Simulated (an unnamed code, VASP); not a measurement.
**Cross-check of B26P26S (V_B-S_P) between VASP and the unnamed code**

Wanted: the spread between two codes on one cell, functional and k mesh. The cell is taken from a series of runs on this material, whose earlier steps may have relaxed, scaled, displaced or heated it; both programs get it as it stands.

Method: plane waves, with VASP 6.6.1 beside it; r2SCAN, in the unnamed code.

### Step 1. The structure

The cell holds 53 atoms: 26 B, 26 P and 1 S. Its edges and angles: a = 9.623 Å, b = 9.623 Å, c = 9.623 Å, α = 60.0°, β = 60.0°, γ = 60.0°. It derives from BP (BP (F-43m)). Nearest the centre at fractional (0.625, 0.292, 0.625): S53 at 0.99 Å, P39 at 2.45 Å, P45 at 2.45 Å, P37 at 2.45 Å, B23 at 2.48 Å, B15 at 2.48 Å, B21 at 2.48 Å, B18 at 3.33 Å. The cell carries charge −1.

Coordinates:

```xyz
53
Lattice="0.0000 6.8046 6.8046 6.8046 0.0000 6.8046 6.8046 6.8046 0.0000" Properties=species:S:1:pos:R:3 pbc="T T T"
B    13.6034   13.6007   13.6031
B     9.0667    9.0678   13.6018
B     4.5505   11.3229    6.8137
B     9.0648   13.6044    9.0641
B     4.5448    9.0847    9.0602
B     6.7900    4.5301    2.2612
B    11.3380    6.8039    4.5375
B     6.7986    9.0695   11.3324
B     9.0662   11.3373   11.3374
B    13.6018    9.0683    9.0650
B     9.0670    4.5335    9.0664
B    11.3295    6.7962    9.0603
B     2.2569    2.2851    4.5382
B     4.5245    4.5279    4.5242
B     6.7658    6.7964    4.5229
B    11.3300    9.0700    6.7986
B     6.7969    4.5334    6.7971
B     9.0517    6.8226    6.8128
B     0.0137    4.5269    4.5391
B     9.0612    6.7957   11.3288
B     4.5252    9.0371    4.5230
B     2.2591    4.5299    6.7834
B     4.5247    6.7961    6.7628
B    11.3338   11.3358    9.0644
B     6.8131    6.8171    9.0592
B     9.0639    9.0621    9.0659
P     3.3934    3.3862    3.3915
P     5.6603    5.6593    3.3883
P     7.9306    7.9457    3.4063
P     5.6615    3.3979    5.6618
P     7.9280    5.6804    5.6740
P    10.1901    7.9380    5.6638
P     7.9328    3.3993    7.9317
P    10.1967    5.6633    7.9221
P    12.4665    7.9329    7.9294
P     3.3882    5.6594    5.6614
P     7.9251   10.1944    5.6845
P     5.6729    5.6797    7.9288
P     7.9180    7.9668    7.9324
P    10.1934   10.2048    7.9312
P     7.9200    5.6641   10.1962
P    10.1928    7.9313   10.1928
P    12.4794   10.2014   10.2110
P     3.4085    7.9441    7.9289
P     5.6946   10.1876    7.9331
P     7.9334   12.4638    7.9310
P     5.6630    7.9343   10.1955
P     7.9340   10.2054   10.1987
P    10.2031   12.4740   10.2033
P     7.9313    7.9324   12.4665
P    10.2136   10.1992   12.4789
P    12.4716   12.4604   12.4690
S     5.6658    7.9376    5.6634
```

### Step 2. The unnamed code: single point, r2SCAN

The unnamed code runs on its PAW soft_1 files.

A single point takes one fixed geometry, so differences don't come from the geometry; what else differs is listed under the comparison.

Contents of input.yaml:

```yaml
crystal:
  checkpoint: "../qm1_M1.relax.run"
  host: checkpoint
total_charge: -1
basis:
  ecutwfc: 500
  xc_grid: 2
hamiltonian:
  xc: r2scan
  pseudopotentials: { kind: paw, paw: { folder: soft_1 } }
kpoints:
  mp_grid: { grid: [2, 2, 2], shift: [0.5, 0.5, 0.5] }
magnetization:
  spin_polarized: true
  initial_magnetization: 1
  spin_locking: { lock_magnetization: hard }
scf:
  occupations: { method: fixed }
  max_iter: 60
output:
  forces: true
  eigenvalues: true
  charged_corrections:
    epsilon: 9.31
    static_epsilon: 9.42
    defect_position: [0.625, 0.291667, 0.625]
  eigenstates: { localisation: true }
  populations: true
  efg: {}
checkpoint:
  read: "../qm1_M1.relax.run"
  write: "../qm1_M1.point.run"
  compress: false
  write_wavefunctions: false
  write_every: 100000
```

The run is started by

```
$ dft run input.yaml --threads 4 --pin off --max-ram 7536MiB --backend cpu --events-out ev --progress --plain --runs-dir out
```

Numbers of over 12 decimals in the logs are rounded to 6 here.

The log of the run:

```text
Warning: This run holds its total moment fixed (magnetization.spin_locking.lock_magnetization: hard) and mixes its density by anderson or broyden (scf.mixing.algorithm, typed or taken by auto). Slabs with a fixed moment have converged under broyden above another state at the same moment, at the default mixing steps and at smaller ones, and under scf.lower_state_search: standard, light or off a state that such a mixer [...]
crystal.checkpoint: the structure is that of <dir>, a `relax` run, at its step 6: its result, under r2scan at a charge of -1 e; 53 atoms read, 0 with a starting moment; crystal.structure_sha256 for this input is
Engine: dft, aarch64-unknown-linux-gnu
Pseudopotentials: kind: paw
Pseudopotential: B, paw, valence charge 3, recommended cutoff 500 eV (meta_gga), soft_1/B.paw
Pseudopotential: P, paw, valence charge 5, recommended cutoff 500 eV (meta_gga), soft_1/P.paw
Pseudopotential: S, paw, valence charge 6, recommended cutoff 500 eV (meta_gga), soft_1/S.paw
Functional definition: r2SCAN
  parameter k0 = 0.174
  parameter k1 = 0.065
  parameter a1 = 4.9479
  exchange = r2scan_x(k0 = k0, k1 = k1, a1 = a1)
  correlation = r2scan_c
Crystal: 53 atoms, lattice volume = 630.129 Å³
Basis set: ecut = 500 eV, 16049 PW (Γ), exchange–correlation on 144×144×144 points (8 copies of the dense FFT grid, shifted against one another)
Bands: 161, of which v1, the nominal top of the filled ones, is band 108 counted from 1 (107 counted from 0)
Symmetry: 1 space group operations
Space group: P1 (ITA 1), of the structure as read, at distance tolerance 8.6e-5 Å
Magnetic group: BNS 1.1 (UNI 1), of the structure as read, at distance tolerance 8.6e-5 Å
k-points: 4 of 8 (time reversal used)
Non-local potential: B, projectors of the file, l = 0: 2, l = 1: 2, l = 2: 1
Non-local potential: P, projectors of the file, l = 0: 2, l = 1: 2, l = 2: 1
Non-local potential: S, projectors of the file, l = 0: 2, l = 1: 2, l = 2: 1
PAW form: soft (Blöchl's): semilocal exchange-correlation on the pseudo side does not see the compensation charge
PAW frozen core: B, regenerated for the run's functional (the file was generated under x = pbe(κ = 0.804, μ = 0.219515), c = pbe(β = 0.066725))
PAW frozen core: P, regenerated for the run's functional (the file was generated under x = pbe(κ = 0.804, μ = 0.219515), c = pbe(β = 0.066725))
PAW frozen core: S, regenerated for the run's functional (the file was generated under x = pbe(κ = 0.804, μ = 0.219515), c = pbe(β = 0.066725))
PAW one-centre angular grid: B, 302 points (default); XC on 223 of its mesh's 2233 points in the sphere
PAW one-centre angular grid: P, 302 points (default); XC on 160 Gauss nodes
PAW one-centre angular grid: S, 302 points (default); XC on 160 Gauss nodes
Initial density: read from a saved state, or passed on in memory by an earlier SCF of this step, an earlier step, the calling program or the single point that the run made first
Stability of the state it starts from, as read at its close in the collinear treatment: not read, because the mixer in use, unlike msr1, does not test its closes by its own steps (another_mixer); its run was given moments
Starting moments: Σ|m| = 1 μB on 53 of 53 sites; this step starts from the density that it was given
Initial wavefunctions: those read from a saved state, or passed on in memory by an earlier step or the calling program
Functional: x = r2scan, c = r2scan; τ floored in thin density (d = 2e-4 eV/Å³)
SCF iter   1: F=—  HF=-24727.516569 eV  |F-HF|=—  |Δ(HF+E_count)|=         —  Δρ=2.36e-7 (↑2.25e-7 ↓2.36e-7)  dr2=1.03e-9  dr2_τ=4.81e-12  dr2_m=6.27e-12  M=1.000 μB ∫|m|=1.100 μB  β_m=1.20  ethr=1.52e-12  ⟨swp⟩=3.5  Hψ=3044  notcnv=0
preconditioner: auto → Resta (q_TF=auto, 2.281 Å⁻¹)  ε∞=4.7  [insulator: Δε(μ)=0.068 eV  Ē_g=11.326 eV  n_scr=136 (ndim 8)  ℏωp=21.7 eV  f_vac=0.000  ε∞_Penn≈4.7]
spin=Collinear: Resta preconditioning applied to the charge; magnetization (m = ρ↑ − ρ↓) channel mixes plain (no charge-response kernel on spin).
SCF iter   2: F=-24727.516569 eV  HF=-24727.516569 eV  |F-HF|=3.71e-10  |Δ(HF+E_count)|=  3.38e-10  Δρ=1.75e-7 (↑1.74e-7 ↓1.75e-7)  dr2=6.27e-10  dr2_τ=2.72e-12  dr2_m=1.59e-13  M=1.000 μB ∫|m|=1.100 μB  ethr=1.00e-12  ⟨swp⟩=2.0  Hψ=1359  notcnv=0
SCF 1 converged in 2 iterations: F = -24727.516569 eV  dr2 = 6.27e-10
[...]
atom  53  P  V_zz =    +0.604617   η = 0.4561   by run symmetry: allowed
            electrostatic potential = -1494.968242 V   contact ρ = 16084.262533 e/Å³   contact ρ_s (e/Å³): all electrons -0.016489, valence -0.015712
--- Charged-cell corrections in eV (Makov–Payne, q = -1.000 e, ε = 9.310 of the electrons, 9.420 with the ions) ---
  F (periodic)     = -24727.516569  (uncorrected; the corrections below are reported, never added to it)
  E_corr1          = +0.260537  (monopole, q²α_M/2εL)
  F Makov-Payne    = n/a  (the rows are of the electrons' constant alone; dft place-levels tells what screens the charge)
  no potential alignment in this run, which stands beside a crystal: run the host's input off dft write-host-input, and read the two finished runs by dft place-levels (neither reads a slab, a wire or a sheet, whose cell leaves a vacuum)
--- Band table (eV; the first three rows and the last of 8) ---
  k-point 0 ↑: bands = [... 104 lower, 8.4145, 8.4264, 9.7634, 9.8361, 10.8728, 10.9166, 10.9178, 11.1892, ... 49 higher]
  k-point 1 ↑: bands = [... 104 lower, 8.2287, 8.4229, 8.8501, 9.5596, 10.8040, 11.6221, 11.7559, 11.7874, ... 49 higher]
  k-point 2 ↑: bands = [... 104 lower, 8.2188, 8.3805, 8.7953, 9.6174, 10.8047, 11.6263, 11.7593, 11.7823, ... 49 higher]
  k-point 3 ↓: bands = [... 104 lower, 8.2598, 8.5544, 9.1672, 10.0104, 10.8196, 11.6433, 11.7748, 11.7977, ... 49 higher]
--- Löwdin populations: 53 sites ---
  site symbol       q [e]    m [muB]
     0      B      3.6407    -0.0005
     1      P      4.3026     0.0259
     2      B      3.6436     0.0002
     3      P      4.3080     0.0168
     4      B      3.6363     0.0227
     5      P      4.3234    -0.0001
     6      B      3.6396     0.0022
     7      P      4.3150     0.0039
     8      B      3.6448     0.0093
     9      P      4.3230    -0.0002
    10      B      3.6406    -0.0077
    11      P      4.3112     0.0003
    12      B      3.6503     0.0001
    13      P      4.3137     0.0010
    14      B      3.6415    -0.0013
    15      P      4.3136     0.0254
    16      B      3.6404     0.0009
    17      P      4.3155     0.0031
    18      B      3.6433     0.0000
    19      P      4.3084     0.0119
    20      B      3.6433    -0.0035
    21      S      5.5679     0.0008
    22      B      3.6434    -0.0018
    23      P      4.6757     0.1843
[...]
45      P      4.3099     0.0047
    46      P      4.3168    -0.0003
    47      B      3.6397     0.0021
    48      P      4.3150     0.0038
    49      B      3.6441     0.0101
    50      P      4.3229    -0.0004
    51      B      3.6409    -0.0081
    52      P      4.3112     0.0000
  spilling = 0.008487 (of n_electrons = 215.000000)
```

Elapsed: 40 s, on 4 threads of Arm Neoverse V2, shared host; peak memory 2.9 GiB.

### Step 3. VASP: single point, r2SCAN

The same cell, functional and mesh now go to VASP, with its own data sets.

Lines of VASP's logs that name or quote its potential files are left out.

Contents of INCAR:

```
SYSTEM = B26P26S
PREC = Accurate
ENCUT = 460
EDIFF = 1E-06
NELM = 200
ISMEAR = 0
SIGMA = 0.01
LREAL = Auto
ALGO = Normal
METAGGA = R2SCAN
LASPH = .TRUE.
NELECT = 215
NBANDS = 144
ISPIN = 2
MAGMOM = -0 0 0.02 0 0.01 -0 0 -0 0 0 -0 -0 0.01 -0 0 -0 0 0.02 0.01 -0 0 0 0 0 0.01 -0 0.01 0.01 0 0 0 0 0 0.02 0 0.01 0.07 0 0.1 0 0.01 0.01 0 0 0.1 0 0 0 0 0 0 0 0
LORBIT = 11
LWAVE = .FALSE.
LCHARG = .FALSE.
ISIF = 2
ISYM = 0
NUPDOWN = 1
GGA_COMPAT = .FALSE.
LMIXTAU = .TRUE.
KPAR = 4
```

Contents of POSCAR:

```
B26P26S
1.0
    0.0000000000      6.8045562257      6.8045562257
    6.8045562257      0.0000000000      6.8045562257
    6.8045562257      6.8045562257      0.0000000000
B P S
26 26 1
Direct
    0.9993562106      0.9997642336      0.9994033937
    0.9995470602      0.9993754466      0.3330656207
    0.9983070742      0.0030370821      0.6657112764
    0.9996030106      0.3324554788      0.9997038932
    0.9993330539      0.3321572475      0.3357511958
    0.0001037651      0.3322066497      0.6656472709
    0.0002501881      0.6665871526      0.9996505411
    0.9995773535      0.6658388657      0.3332805248
    0.9999507228      0.6661978208      0.6661771110
    0.3329770626      0.9992241158      0.9996990335
    0.3330788871      0.9993201471      0.3331669656
    0.3326401535      0.9988651976      0.6661272598
    0.3355453440      0.3313925384      0.0002806542
    0.3326922495      0.3321914655      0.3327362952
    0.3345952169      0.3300902650      0.6642075546
    0.3334953830      0.6656291162      0.9994294832
    0.3331303154      0.6657803778      0.3330943195
    0.3368174458      0.6644000233      0.6658378805
    0.6651666856      0.0019055715      0.0001022948
    0.6659669359      0.9989156072      0.3327259241
    0.6638876100      0.0008188458      0.6642110004
    0.6652969342      0.3315890627      0.0004138079
    0.6638371152      0.3300329298      0.3349171199
    0.6662013955      0.6659073645      0.9997162672
    0.6659658975      0.6653743777      0.3358833788
    0.6660351151      0.6662983524      0.6657346330
    0.2486790666      0.2497329605      0.2489576358
    0.2488961925      0.2490477606      0.5827983803
    0.2514085923      0.2491820209      0.9163009164
    0.2497068889      0.5823548210      0.2496539700
    0.2517708496      0.5820825982      0.5830209746
    0.2506946344      0.5816634468      0.9158815657
    0.2497080286      0.9159425226      0.2498611741
    0.2490025563      0.9152260569      0.5832819906
    0.2495217590      0.9157807958      0.9162969152
    0.5828891611      0.2491126522      0.2488255104
    0.5844450199      0.2509534914      0.9137285809
    0.5830995482      0.5821126703      0.2515854882
    0.5864556681      0.5792950967      0.5843425292
    0.5836191600      0.5819517860      0.9160786914
    0.5834626751      0.9149804155      0.2489397913
    0.5827974411      0.9151449792      0.5827854758
    0.5829201240      0.9176989530      0.9162805206
    0.9158961324      0.2493385864      0.2515691452
    0.9130736101      0.2527765923      0.5841062868
    0.9156732685      0.2498743528      0.9160160873
    0.9160629703      0.5822648370      0.2499644369
    0.9163060694      0.5824965114      0.5834886907
    0.9166104134      0.5828723143      0.9165762227
    0.9161255033      0.9159537644      0.2496258109
    0.9158884162      0.9180082262      0.5829883416
    0.9153984375      0.9170462836      0.9157844900
    0.5830715571      0.2492200106      0.5834348429
```

Contents of KPOINTS:

```
Points of the shifted mesh
8
Reciprocal
 0.2500000000  0.2500000000  0.2500000000 1
 0.2500000000  0.2500000000  0.7500000000 1
 0.2500000000  0.7500000000  0.2500000000 1
 0.2500000000  0.7500000000  0.7500000000 1
 0.7500000000  0.2500000000  0.2500000000 1
 0.7500000000  0.2500000000  0.7500000000 1
 0.7500000000  0.7500000000  0.2500000000 1
 0.7500000000  0.7500000000  0.7500000000 1
```

The projector-augmented-wave data sets are B, P and S (PBE family, release 64).

The run is started by

```
$ mpirun -np 8 vasp_std
```

The log of the run:

```text
[banner, memory and clock lines left out]
running    8 mpi-ranks, on    1 nodes
[...]
|                                                                             |
|           W    W    AA    RRRRR   N    N  II  N    N   GGGG   !!!           |
|           W    W   A  A   R    R  NN   N  II  NN   N  G    G  !!!           |
|           W    W  A    A  R    R  N N  N  II  N N  N  G       !!!           |
|           W WW W  AAAAAA  RRRRR   N  N N  II  N  N N  G  GGG   !            |
|           WW  WW  A    A  R   R   N   NN  II  N   NN  G    G                |
|           W    W  A    A  R    R  N    N  II  N    N   GGGG   !!!           |
|                                                                             |
|     For optimal performance we recommend to set                             |
|       NCORE = 2 up to number-of-cores-per-socket                            |
|     NCORE specifies how many cores store one orbital (NPAR=cpu/NCORE).      |
|     This setting can greatly improve the performance of VASP for DFT.       |
[...]
DAV:   5    -0.498121278679E+03   -0.39239E-01   -0.39133E-01  5680   0.129E+00BRMIX: very serious problems
 the old and the new charge density differ
 old charge density:   214.00000 new  215.00000
BRMIX: very serious problems
 the old and the new charge density differ
 old charge density:   214.00000 new  215.00000
BRMIX: very serious problems
 the old and the new charge density differ
 old charge density:   214.00000 new  215.00000
BRMIX: very serious problems
 the old and the new charge density differ
 old charge density:   214.00000 new  215.00000
    0.415E+01
DAV:   6    -0.468649158057E+03    0.29472E+02   -0.27547E+01  5128   0.116E+01    0.255E+01
DAV:   7    -0.440123928958E+03    0.28525E+02   -0.75077E+00  5856   0.661E+00    0.575E+00
DAV:   8    -0.445759177232E+03   -0.56352E+01   -0.10376E+01  5016   0.801E+00    0.288E+00
DAV:   9    -0.447691911495E+03   -0.19327E+01   -0.12030E+00  5224   0.331E+00    0.198E+00
[...]
DAV:  16    -0.447723707688E+03   -0.15089E-05   -0.23331E-05  5200   0.156E-02    0.243E-02
DAV:  17    -0.447723714492E+03   -0.68041E-05   -0.81235E-06  5368   0.906E-03    0.129E-02
DAV:  18    -0.447723715438E+03   -0.94679E-06   -0.33552E-06  4752   0.587E-03
   1 F= -.44772372E+03 E0= -.44772365E+03  d E =-.137841E-03  mag=     1.0000
```

OUTCAR, selected parts (step 3):

```text
  FREE ENERGIE OF THE ION-ELECTRON SYSTEM (eV)
  ---------------------------------------------------
  free  energy   TOTEN  =      -447.7237154384 eV

  energy  without entropy=     -447.7235775974  energy(sigma->0) =     -447.72364652

 magnetization (x)
# of ion       s       p       d       tot
------------------------------------------
    1       -0.000  -0.000   0.000  -0.000
    2       -0.000   0.000   0.000   0.000
    3        0.002   0.020   0.000   0.021
    4        0.000   0.002   0.000   0.002
    5        0.000   0.009   0.000   0.009
    6       -0.001  -0.001   0.000  -0.002
    7       -0.000   0.001   0.000   0.001
    8       -0.000  -0.000   0.000  -0.001
    9       -0.000   0.001   0.000   0.001
   10       -0.000   0.000   0.000   0.000
   11       -0.000  -0.000   0.000  -0.001
   12       -0.000  -0.000   0.000  -0.000
   13        0.000   0.009   0.000   0.009
[...]
--------------------------------------------------
tot          0.071   0.529   0.000   0.600

[... 1 further part left out ...]
```

The run ends at a pressure of 2.36 GPa, with forces up to 0.17 eV/Å.

### Step 4. Comparison

Known differences besides the potentials themselves: VASP starts from the moments at which the unnamed code ended; VASP keeps PBE cores, the unnamed code makes them for the functional; fixed occupations in the unnamed code, narrow Gaussian smearing in VASP; the cutoff is 500 eV in the unnamed code and 460 eV in VASP (PREC = Accurate, projectors in real space); site moments are counted in spheres of each program's own size. Total energies have different zeros and are not compared.

Both answers:

```tsv
quantity	unnamed code	VASP	difference
total moment, fixed by the input (μB)	1.00	1.00	0.00
moment on P39 (μB)	0.10	0.16	-0.06
moment on P45 (μB)	0.10	0.11	-0.02
moment on P37 (μB)	0.07	0.11	-0.05
```

Forces on 7 of the 53 atoms, those with the largest forces and the largest differences (eV/Å; atoms numbered as in POSCAR):

```tsv
atom	unnamed code x, y, z	VASP x, y, z
B5	-0.001, 0.000, 0.000	-0.065, 0.088, 0.046
B19	0.002, 0.001, -0.003	-0.088, -0.060, 0.078
B25	0.000, 0.000, 0.000	-0.070, -0.006, -0.003
P27	-0.001, 0.003, 0.004	0.013, -0.060, -0.026
P37	0.001, -0.001, 0.003	0.132, -0.103, 0.001
P39	-0.001, -0.002, 0.003	0.110, 0.051, -0.074
P41	0.001, 0.001, 0.000	0.110, 0.027, -0.047
```

The forces differ by 29 meV/Å r.m.s., where the r.m.s. force is 0.002 eV/Å in the unnamed code and 0.029 eV/Å in VASP: the atoms lie near their places of rest in the unnamed code, so a percentage would say little (all taken over all components). The cell carries a charge of -1 e against a uniform background, so its pressure also hangs on how the neutralising background is counted, and in a defect's cell a gap may be the spacing between its levels.

### Step 5. What came out

- r.m.s. force difference (single point, r2SCAN): 29 meV/Å

In words: The r.m.s. force difference is 29 meV/Å (single point, r2SCAN), beyond the 12 meV/Å picked in this series as the mark of a large difference. What causes the difference of the single point, r2SCAN pair stays open here. How closely two codes agree says nothing of how well the functional describes the real material.

[Lines on the potential files, build, host, timing and source positions are cut from VASP's logs without a mark.]

[Logs are printed without paths, hosts, clocks, repeated set-up lines and the standing remarks that a program may print on its own settings, such as how far it seeks lower states.]

[Hosts, paths, dates, database ids (printed as entryN), source tags and the programs' standing remarks are cut or masked in the printed files.]

[VASP runs that did not converge can be left out without a line of their own.]
